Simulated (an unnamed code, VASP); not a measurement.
# Cross-check of MoS2 between VASP and the unnamed code, part 2 of 2

Wanted: the spread between two codes on one cell, functional and k mesh. The two relaxations start from unlike cells of this crystal (the structure described is the unnamed code's start), so only their ends are compared.

VASP 6.6.1 and the unnamed code.

So far: Set-up; the unnamed code: relaxation of cell and atoms, LDA; VASP: relaxation of cell and atoms, LDA.

## Step 4: Side by side

Known differences besides the potentials themselves: the two LDA forms differ slightly; fixed occupations in the unnamed code, narrow Gaussian smearing in VASP; the cutoff is 420 eV in the unnamed code and 500 eV in VASP; VASP's log shows a relativistic correction to its local exchange, the unnamed code's none; the unnamed code adds a Pulay correction to the stress that steers its cell, VASP none. Total energies have different zeros and are not compared.

Compared:

```csv
quantity,unnamed code,VASP,difference
volume (Å³),101.95,101.95,+0.00 %
"edge a after relaxation, in the typed setting (Å)",3.122,3.123,-0.04 %
"edge c after relaxation, in the typed setting (Å)",12.076,12.067,+0.08 %
```

## Step 5: VASP: relaxation of cell and atoms, PBE

The relaxed volume is the usual yardstick between codes: in a stiff, nearly cubic crystal its relative difference is about their pressure difference at one cell divided by the bulk modulus.

The input, INCAR:

```
SYSTEM = MoS2
PREC = Accurate
ENCUT = 500
EDIFF = 1E-07
NELM = 120
ISMEAR = 0
SIGMA = 0.01
LREAL = .FALSE.
ALGO = Normal
GGA = PE
NBANDS = 32
LASPH = .TRUE.
LORBIT = 11
LWAVE = .FALSE.
LCHARG = .FALSE.
ISIF = 3
IBRION = 2
NSW = 80
EDIFFG = -0.005
GGA_COMPAT = .FALSE.
NELMIN = 4
EFERMI = MIDGAP
KPAR = 2
```

The input, POSCAR:

```
MoS2
1.0
    3.1839873776     -0.0000000075      0.0000000000
   -1.5919942021      2.7574143684      0.0000000000
    0.0000000000      0.0000000000     13.8895998042
Mo S
2 4
Direct
    0.3333335007      0.6666667892      0.2500000199
    0.6666668176      0.3333332108      0.7499999801
    0.3333335007      0.6666667892      0.6375278527
    0.6666668176      0.3333332108      0.1375278129
    0.3333335007      0.6666667892      0.8624721871
    0.6666668176      0.3333332108      0.3624722268
```

The input, KPOINTS:

```
Automatic mesh
0
Gamma
12 12 3
0 0 0
```

PAW data sets: Mo_sv and S (PBE family, release 64).

Run with:

```console
$ mpirun -np 2 vasp_std
```

Numbers of over 12 decimals in the logs are rounded to 6 here.

The program printed:

```text
[banner, memory and clock lines left out]
running    2 mpi-ranks, on    1 nodes
[...]
LDA part: xc-table for (Slater+PW92), standard interpolation
 POSCAR, INCAR and KPOINTS ok, starting setup
[...]
entering main loop
       N       E                     dE             d eps       ncg     rms          rms(c)
DAV:   1     0.434141661719E+03    0.43414E+03   -0.28991E+04  2752   0.147E+03
DAV:   2    -0.229380437960E+02   -0.45708E+03   -0.44648E+03  3032   0.374E+02
DAV:   3    -0.462312665975E+02   -0.23293E+02   -0.23121E+02  3160   0.757E+01
DAV:   4    -0.467315519265E+02   -0.50029E+00   -0.49897E+00  3072   0.110E+01
[...]
DAV:  15    -0.437108689942E+02   -0.10514E-05   -0.33458E-06  2952   0.855E-03    0.616E-03
DAV:  16    -0.437108688823E+02    0.11194E-06   -0.12518E-06  2864   0.620E-03    0.183E-03
DAV:  17    -0.437108689705E+02   -0.88249E-07   -0.72959E-08  1984   0.161E-03
   1 F= -.43710869E+02 E0= -.43710869E+02  d E =-.437109E+02
[... from here on, the cycles between the ionic steps are left out ...]
   2 F= -.43710885E+02 E0= -.43710885E+02  d E =-.156789E-04
   3 F= -.43710897E+02 E0= -.43710897E+02  d E =-.282384E-04
   8 F= -.43711248E+02 E0= -.43711248E+02  d E =-.754093E-04
   9 F= -.43711357E+02 E0= -.43711357E+02  d E =-.184224E-03
  10 F= -.43711567E+02 E0= -.43711567E+02  d E =-.394909E-03
  11 F= -.43711911E+02 E0= -.43711911E+02  d E =-.738845E-03
  12 F= -.43712379E+02 E0= -.43712379E+02  d E =-.120632E-02
  13 F= -.43712566E+02 E0= -.43712566E+02  d E =-.139405E-02
  14 F= -.43711943E+02 E0= -.43711943E+02  d E =0.623118E-03
  15 F= -.43712613E+02 E0= -.43712613E+02  d E =-.465538E-04
[...]
reached required accuracy - stopping structural energy minimisation
```

From OUTCAR (step 5):

```text
  Total       -0.0137060     -0.0137060     -0.0201114      0.0000000      0.0000000     -0.0000000
  in kB       -0.1732758     -0.1732758     -0.2542540      0.0000000      0.0000000     -0.0000000
  external PRESSURE =      -0.2002685 kB  Pullay stress =       0.0000000 kB

 POSITION                                       TOTAL-FORCE (eV/Angst)
 -----------------------------------------------------------------------------------
     -0.00000      1.83865      3.60724         0.000000     -0.000000     -0.000000
      1.59232      0.91932     10.82172        -0.000000      0.000000     -0.000000
     -0.00000      1.83865      9.25968         0.000000     -0.000000      0.000165
      1.59232      0.91932      2.04519        -0.000000      0.000000      0.000165
     -0.00000      1.83865     12.38377        -0.000000     -0.000000     -0.000165
      1.59232      0.91932      5.16929        -0.000000      0.000000     -0.000165
 -----------------------------------------------------------------------------------
    total drift:                               -0.001563      0.000017     -0.000154

  FREE ENERGIE OF THE ION-ELECTRON SYSTEM (eV)
  ---------------------------------------------------
  free  energy   TOTEN  =       -43.7126129128 eV

  energy  without entropy=      -43.7126129128  energy(sigma->0) =      -43.71261291

[... 2 parts as in an earlier step ...]

[... 2 further parts left out ...]
[key lines of the parts left out:]
E-fermi :   5.8176
```

## Step 6: unnamed code: relaxation of cell and atoms, PBE

Its own start cell and the same functional and mesh now go to the unnamed code, which takes its cutoff from its data sets.

The two relaxations start from unlike cells of this crystal, so only their ends are compared.

The input, input.yaml:

```yaml
crystal:
  lattice:
    - [3.1413972295, 0.0, 0.0]
    - [-1.5706986147, 2.7205298041, 0.0]
    - [0.0, 0.0, 12.5812870837]
  atoms:
    - { symbol: Mo, position: [0.3333333333, 0.6666666667, 0.25] }
    - { symbol: Mo, position: [0.6666666667, 0.3333333333, 0.75] }
    - { symbol: S, position: [0.3333333333, 0.6666666667, 0.6260796285] }
    - { symbol: S, position: [0.6666666667, 0.3333333333, 0.1260796285] }
    - { symbol: S, position: [0.3333333333, 0.6666666667, 0.8739203715] }
    - { symbol: S, position: [0.6666666667, 0.3333333333, 0.3739203715] }
kpoints:
  mp_grid: { grid: [12, 12, 3] }
hamiltonian:
  xc: pbe
scf:
  occupations: { method: fixed }
output:
  forces: true
  stress: true
  eigenvalues: true
  write_density: true
  write_potential: true
  elf: true
  volumetric_format: npy
relax:
  adjacent_minimum: "off"
  f_tol: 0.001
  max_steps: 60
  cell: { stress_tol: 0.01 }
```

Run with:

```console
$ dft run input.yaml --threads 8 --pin off --max-ram 16384MiB --backend cpu --events-out ev --progress --plain --runs-dir out
```

The program printed:

```text
[...]
Crystal: 6 atoms, lattice volume = 107.523 Å³
Basis set: ecut = 420 eV, 2059 PW (Γ), exchange–correlation on 48×48×180 points (8 copies of the dense FFT grid, shifted against one another)
Bands: 32, of which v1, the nominal top of the filled ones, is band 26 counted from 1 (25 counted from 0)
Symmetry: 24 space group operations
[...]
k-points: 38 of 432
[...]
cell:  # Å, volume = 129.8995 Å³
    - [3.185157, -2.9269648961066506e-11, 0]
    - [-1.592579, 2.758427, 0]
    - [0, 0, 14.784791]
  atoms:
    - { symbol: Mo, position: [0.333333, 0.666667, 0.250000] }
    - { symbol: Mo, position: [0.666667, 0.333333, 0.75] }
    - { symbol: S, position: [0.333333, 0.666667, 0.644311] }
    - { symbol: S, position: [0.666667, 0.333333, 0.144311] }
    - { symbol: S, position: [0.333333, 0.666667, 0.855689] }
    - { symbol: S, position: [0.666667, 0.333333, 0.355689] }
[key lines of the parts left out:]
SCF converged after 7 iterations
Free energy (F): -13525.641292 eV
Fermi energy:    7.614691 eV
P = ⅓ Tr σ = -0.0053 GPa (-0.053 kbar)
```

It took 20 s on 8 threads of Arm Neoverse V1, shared host; peak memory 0.62 GiB.

## Step 7: Differences

The two programs side by side:

```csv
quantity,unnamed code,VASP,difference
volume (Å³),129.90,126.73,+2.50 %
"edge a after relaxation, in the typed setting (Å)",3.185,3.185,+0.02 %
"edge c after relaxation, in the typed setting (Å)",14.785,14.429,+2.47 %
```

## Step 8: Results

- difference in edge c after relaxation, in the typed setting (relaxation of cell and atoms, LDA): 0.078 %
- difference in volume (relaxation of cell and atoms, PBE): 2.5 %

What this shows: The difference in volume is 2.5 % (relaxation of cell and atoms, PBE), beyond the 1.2 % picked in this series as the mark of a large difference, as far as the stopping tolerances let one tell. What causes the difference of the relaxation of cell and atoms, PBE pair stays open here. 2 further pairs of this series are not shown here. How closely two codes agree says nothing of how well the functional describes the real material.

[Lines on the potential files, build, host, timing and source positions are cut from VASP's logs without a mark.]

[Logs are printed without paths, hosts, clocks, repeated set-up lines and the standing remarks that a program may print on its own settings, such as how far it seeks lower states.]

[Hosts, paths, dates, database ids (printed as entryN), source tags and the programs' standing remarks are cut or masked in the printed files.]

[VASP runs that did not converge can be left out without a line of their own.]
